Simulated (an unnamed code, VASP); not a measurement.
# MnAu4 in two plane-wave programs

Aim: how closely do two programs agree when they are given the same cell, functional and k mesh? The cell comes out of the VASP series on this material, whose earlier steps may have relaxed, scaled or displaced it; both programs get it as it stands.

Main program and level: unnamed code; plane waves, with VASP 6.6.1 beside it; relaxation of cell and atoms at PBEsol.

### 1. The starting structure

It takes space group I4/m (No. 87, tetragonal). Conventional cell: a = 6.439 Å, b = 6.439 Å, c = 3.947 Å, α = 90.00°, β = 90.00°, γ = 90.00°. Nearest to Au lie 9 Au at 2.81 to 2.94 Å and 3 Mn at 2.82 to 2.88 Å. Nearest to Mn lie 12 Au at 2.82 to 2.88 Å. Farther neighbours are not listed.

As a file:

```
Au Mn
1.0
    -3.21963    3.21963    1.97330
     3.21963   -3.21963    1.97330
     3.21963    3.21963   -1.97330
Au Mn
4 1
Direct
  0.60156 0.20468 0.80624
  0.79532 0.60156 0.39688
  0.20468 0.39844 0.60312
  0.39844 0.79532 0.19376
  0.00000 0.00000 0.00000
```

### 2. VASP: relaxation of cell and atoms, PBEsol

The relaxed volume is the usual yardstick between codes: its relative difference is about their pressure difference at one cell divided by the bulk modulus.

Lines of VASP's logs that name or quote its potential files are left out.

File INCAR:

```
SYSTEM = MnAu4
PREC = Accurate
ENCUT = 450
EDIFF = 1E-06
NELM = 100
ISMEAR = 1
SIGMA = 0.15
LREAL = .FALSE.
ALGO = Normal
GGA = PS
NBANDS = 37
ISPIN = 2
MAGMOM = 0 0 0 0 4
LMAXMIX = 4
LORBIT = 11
LWAVE = .FALSE.
LCHARG = .FALSE.
KPAR = 4
IBRION = 2
NSW = 50
ISIF = 3
EDIFFG = -0.004
```

File POSCAR:

```
MnAu4
1.0
   -3.2196283974      3.2196284021      1.9732967508
    3.2196283974     -3.2196284021      1.9732967508
    3.2196284021      3.2196283974     -1.9732967508
Au Mn
4 1
Direct
    0.6015577770      0.2046795127      0.8062372897
    0.7953204873      0.6015577770      0.3968782642
    0.2046795127      0.3984422230      0.6031217358
    0.3984422230      0.7953204873      0.1937627103
    0.0000000000      0.0000000000      0.0000000000
```

File KPOINTS:

```
Automatic mesh
0
Gamma
10 10 10
0 0 0
```

PAW data sets: Au and Mn_pv (PBE family, release 64).

Launch:

```bash
$ mpirun -np 4 vasp_std
```

Numbers of over 12 decimals in the logs are rounded to 6 here.

The program printed:

```text
[banner, memory and clock lines left out]
running    4 mpi-ranks, on    1 nodes
 distrk:  each k-point on    1 cores,    4 groups
 distr:  one band on    1 cores,    1 groups

 POSCAR found type information on POSCAR AuMn
 POSCAR found :  2 types and       5 ions
|                                                                             |
|               ----> ADVICE to this user running VASP <----                  |
|                                                                             |
|     You enforced a specific xc type in the INCAR file but a different       |
|     [... a line on the potential file left out ...]
|     I HOPE YOU KNOW WHAT YOU ARE DOING!                                     |
|                                                                             |

 LDA part: xc-table for (Slater+PW92), standard interpolation
 POSCAR, INCAR and KPOINTS ok, starting setup
 FFT: planning ... GRIDC
 FFT: planning ... GRID_SOFT
 FFT: planning ... GRID
 WAVECAR not read
 entering main loop
       N       E                     dE             d eps       ncg     rms          rms(c)
DAV:   1     0.440670626431E+03    0.44067E+03   -0.27402E+04 22741   0.144E+03
DAV:   2    -0.808732948283E+01   -0.44876E+03   -0.42707E+03 22076   0.376E+02
DAV:   3    -0.277004934324E+02   -0.19613E+02   -0.19096E+02 23560   0.836E+01
DAV:   4    -0.279877944220E+02   -0.28730E+00   -0.28681E+00 23102   0.102E+01
DAV:   5    -0.279918000914E+02   -0.40057E-02   -0.40054E-02 23192   0.129E+00    0.217E+01
DAV:   6    -0.262356937850E+02    0.17561E+01   -0.13119E+01 22232   0.283E+01    0.142E+01
DAV:   7    -0.262061622807E+02    0.29532E-01   -0.10451E+01 23685   0.369E+01    0.134E+01
DAV:   8    -0.256869922448E+02    0.51917E+00   -0.19179E+00 23245   0.967E+00    0.540E+00
DAV:   9    -0.256670113742E+02    0.19981E-01   -0.30137E-01 25209   0.449E+00    0.210E+00
DAV:  10    -0.256802873900E+02   -0.13276E-01   -0.28830E-02 22827   0.140E+00    0.592E-01
DAV:  11    -0.256813116111E+02   -0.10242E-02   -0.57032E-03 24672   0.862E-01    0.150E-01
DAV:  12    -0.256815459659E+02   -0.23435E-03   -0.42384E-04 23052   0.125E-01    0.446E-02
DAV:  13    -0.256815450438E+02    0.92213E-06   -0.24840E-05 23802   0.309E-02    0.231E-02
DAV:  14    -0.256815454457E+02   -0.40191E-06   -0.49791E-06 20267   0.153E-02
   1 F= -.25681545E+02 E0= -.25681626E+02  d E =-.256815E+02  mag=     4.0667
[...]
2 F= -.25681504E+02 E0= -.25681582E+02  d E =0.415843E-04  mag=     4.0642
[...]
3 F= -.25681552E+02 E0= -.25681632E+02  d E =-.670651E-05  mag=     4.0662
 curvature:  -0.18 expect dE=-0.314E-05 dE for cont linesearch -0.291E-05
 ZBRENT: interpolating
 opt :   0.1860  next Energy=   -25.681554 (dE=-0.818E-05)
 bond charge predicted
       N       E                     dE             d eps       ncg     rms          rms(c)
DAV:   1    -0.256815641206E+02   -0.11429E-04   -0.20062E-04 21982   0.110E-01    0.267E-02
DAV:   2    -0.256815536042E+02    0.10516E-04   -0.57313E-05 22272   0.649E-02    0.225E-02
DAV:   3    -0.256815523320E+02    0.12722E-05   -0.16531E-05 20329   0.430E-02    0.122E-02
DAV:   4    -0.256815518231E+02    0.50887E-06   -0.20705E-06 13283   0.150E-02
   4 F= -.25681552E+02 E0= -.25681631E+02  d E =-.637741E-05  mag=     4.0664
 curvature:  -0.09 expect dE=-0.282E-06 dE for cont linesearch -0.247E-06
 trial: gam=-0.14802 g(F)=  0.520E-06 g(S)=  0.251E-05 ort = 0.141E-04 (trialstep = 0.837E+00)
 search vector abs. value=  0.502E-06
 reached required accuracy - stopping structural energy minimisation
```

Parts of OUTCAR (step 2):

```text
ion  position               nearest neighbor table
   1  0.602  0.205  0.806-   4 2.81   4 2.81   5 2.82   5 2.82   2 2.84   3 2.84   3 2.87   3 2.87
                             2 2.87   2 2.87   5 2.88   4 2.94
   2  0.795  0.602  0.397-   3 2.81   3 2.81   5 2.82   5 2.82   1 2.84   4 2.84   4 2.87   4 2.87
                             1 2.87   1 2.87   5 2.88   3 2.94
   3  0.205  0.398  0.603-   2 2.81   2 2.81   5 2.82   5 2.82   4 2.84   1 2.84   1 2.87   1 2.87
                             4 2.87   4 2.87   5 2.88   2 2.94
   4  0.398  0.795  0.194-   1 2.81   1 2.81   5 2.82   5 2.82   3 2.84   2 2.84   2 2.87   2 2.87
                             3 2.87   3 2.87   5 2.88   1 2.94
   5  0.000  0.000  0.000-   2 2.82   3 2.82   2 2.82   3 2.82   4 2.82   1 2.82   4 2.82   1 2.82
                             4 2.88   1 2.88   2 2.88   3 2.88

  LATTYP: Found a body centered tetragonal cell.
 ALAT       =     6.4392567995
 C/A-ratio  =     0.6128958084

 Subroutine GETGRP returns: Found  8 space group operations
 (whereof  8 operations were pure point group operations)

The static configuration has the point symmetry C_4h.

 Found    144 irreducible k-points:

   k-points           NKPTS =    144   k-points in BZ     NKDIM =    144   number of bands    NBANDS=     37

   dimension x,y,z NGX =    36 NGY =   36 NGZ =   36
   dimension x,y,z NGXF=    72 NGYF=   72 NGZF=   72

   ENCUT  =  450.0 eV  33.07 Ry    5.75 a.u.   8.58  8.58  8.58*2*pi/ulx,y,z

   NELECT =      57.0000    total number of electrons

 k-points in reciprocal lattice and weights: Automatic mesh
   0.00000000  0.00000000  0.00000000       0.001
   0.10000000  0.00000000 -0.00000000       0.008
   0.20000000  0.00000000 -0.00000000       0.008
   0.30000000  0.00000000 -0.00000000       0.008
   0.40000000 -0.00000000 -0.00000000       0.008
   0.50000000  0.00000000 -0.00000000       0.004
   0.10000000  0.10000000 -0.00000000       0.008
   0.20000000  0.10000000  0.00000000       0.008
  -0.10000000 -0.20000000 -0.00000000       0.008
[...]
-0.40000000 -0.40000000  0.40000000       0.002
   0.50000000  0.50000000  0.50000000       0.001

 average (electrostatic) potential at core
       1 -64.2961       2 -64.2961       3 -64.2961       4 -64.2961       5 -65.2545

 E-fermi :   9.3371

 spin component 1
 k-point     1 :       0.0000    0.0000    0.0000
  band No.  band energies     occupation
    ...
     25       7.0920      1.00000
     26       7.1377      1.00000
     27       7.2111      1.00000
     28       7.6635      1.00000
     29       7.6635      1.00000
     30      10.5269     -0.00000
     31      11.0979     -0.00000
     32      11.0979     -0.00000
     33      11.8093     -0.00000
     34      16.6519      0.00000
    ...

 k-point     2 :       0.1000    0.0000   -0.0000
  band No.  band energies     occupation
    ...
     25       6.8521      1.00000
     26       7.2682      1.00000
     27       7.3560      1.00000
     28       7.6395      1.00000
     29       7.6785      1.00000
     30      10.2640     -0.00000
     31      10.7734     -0.00000
     32      11.7409     -0.00000
     33      12.4359      0.00000
     34      14.8292      0.00000
    ...

 k-point     3 :       0.2000    0.0000   -0.0000
  band No.  band energies     occupation
    ...
     25       6.7502      1.00000
     26       7.3079      1.00000
     27       7.4738      1.00000
     28       7.5642      1.00000
     29       7.6172      1.00000
     30      10.0301     -0.00000
     31      10.3924     -0.00000
     32      12.5087      0.00000
     33      12.9154      0.00000
     34      13.4606      0.00000
    ...

 k-point     4 :       0.3000    0.0000   -0.0000
  band No.  band energies     occupation
    ...
     25       6.8024      1.00000
     26       7.1640      1.00000
     27       7.3746      1.00000
     28       7.5078      1.00000
     29       7.5825      1.00000
     30       9.6555     -0.00527
     31      10.1821     -0.00000
     32      10.6018     -0.00000
     33      12.2001     -0.00000
     34      13.3517      0.00000
    ...

 k-point     5 :       0.4000   -0.0000   -0.0000
  band No.  band energies     occupation
    ...
     27       7.2301      1.00000
     28       7.4614      1.00000
     29       7.5672      1.00000
     30       8.8173      1.00001
     31       8.9487      1.00077
     32      10.5327     -0.00000
     33      11.4568     -0.00000
     34      12.8737      0.00000
     35      14.7166      0.00000
     36      15.3672      0.00000
    ...

 k-point     6 :       0.5000    0.0000   -0.0000
  band No.  band energies     occupation
    ...
     27       7.5296      1.00000
     28       7.6340      1.00000
     29       7.6457      1.00000
     30       7.9742      1.00000
     31       8.1301      1.00000
     32      10.8978     -0.00000
     33      10.9801     -0.00000
     34      12.7342      0.00000
     35      14.8897      0.00000
     36      14.9991      0.00000
    ...

  Total       -0.0104101     -0.0104101     -0.0066032      0.0000000      0.0000000      0.0000000
  in kB       -0.2039008     -0.2039008     -0.1293356      0.0000002      0.0000000      0.0000000
  external PRESSURE =      -0.1790457 kB  Pullay stress =       0.0000000 kB

  energy-cutoff  :      450.00
  volume of cell :       81.80
      direct lattice vectors                 reciprocal lattice vectors
    -3.219327163  3.219327168  1.973130067     0.000000000  0.155311956  0.253404481
     3.219327163 -3.219327168  1.973130067     0.155311956 -0.000000000  0.253404481
     3.219327168  3.219327163 -1.973130067     0.155311956  0.155311956  0.000000000

 POSITION                                       TOTAL-FORCE (eV/Angst)
 -----------------------------------------------------------------------------------
      1.31788      3.87322     -0.00000         0.001580     -0.000445      0.000000
      0.65389      1.90145      1.97313        -0.000445     -0.001580     -0.000000
      2.56543      1.31788     -0.00000         0.000445      0.001580      0.000000
      1.90145     -0.65389      1.97313        -0.001580      0.000445     -0.000000
      0.00000      0.00000      0.00000         0.000000      0.000000      0.000000
 -----------------------------------------------------------------------------------
    total drift:                                0.000000      0.000000     -0.000000

  FREE ENERGIE OF THE ION-ELECTRON SYSTEM (eV)
  ---------------------------------------------------
  free  energy   TOTEN  =       -25.6815518231 eV

  energy  without entropy=      -25.6817907679  energy(sigma->0) =      -25.68163147

 reached required accuracy - stopping structural energy minimisation

 total charge
# of ion       s       p       d       tot
------------------------------------------
    1        0.586   0.406   8.710   9.702
    2        0.586   0.406   8.710   9.702
    3        0.586   0.406   8.710   9.702
    4        0.586   0.406   8.710   9.702
    5        0.255   6.202   4.952  11.409
--------------------------------------------------
tot          2.599   7.827  39.793  50.218

 magnetization (x)
# of ion       s       p       d       tot
------------------------------------------
    1       -0.019  -0.016   0.054   0.019
    2       -0.019  -0.016   0.054   0.019
    3       -0.019  -0.016   0.054   0.019
    4       -0.019  -0.016   0.054   0.019
    5        0.028   0.023   3.826   3.877
--------------------------------------------------
tot         -0.048  -0.040   4.042   3.953

[... 6 further parts left out ...]
```

CONTCAR:

```
MnAu4
   1.00000000000000
    -3.2193271627425810    3.2193271679472848    1.9731300669102576
     3.2193271627425810   -3.2193271679472848    1.9731300669102576
     3.2193271679472848    3.2193271627425810   -1.9731300669102576
  Au              Mn
     4     1
Direct
     0.6015574114405740    0.2046820926593730    0.8062395040999540
     0.7953179073406270    0.6015574114405740    0.3968753186811991
     0.2046820926593730    0.3984425885594262    0.6031246813188008
     0.3984425885594262    0.7953179073406270    0.1937604959000461
     0.0000000000000000    0.0000000000000000    0.0000000000000000
```

LASPH is off, so gradient terms of the non-spherical density inside the spheres are left out; for open d or f shells this can shift gaps and moments. The run keeps the 8 symmetry operations of its start, so it cannot find a distortion of lower symmetry.

(Continued in part 2 of 2.)

[Lines on the potential files, build, host, timing and source positions are cut from VASP's logs without a mark.]

[Logs are printed without paths, hosts, clocks, repeated set-up lines and the standing remarks that a program may print on its own settings, such as how far it seeks lower states.]

[Hosts, paths, dates, database ids (printed as entryN), source tags and the programs' standing remarks are cut or masked in the printed files.]
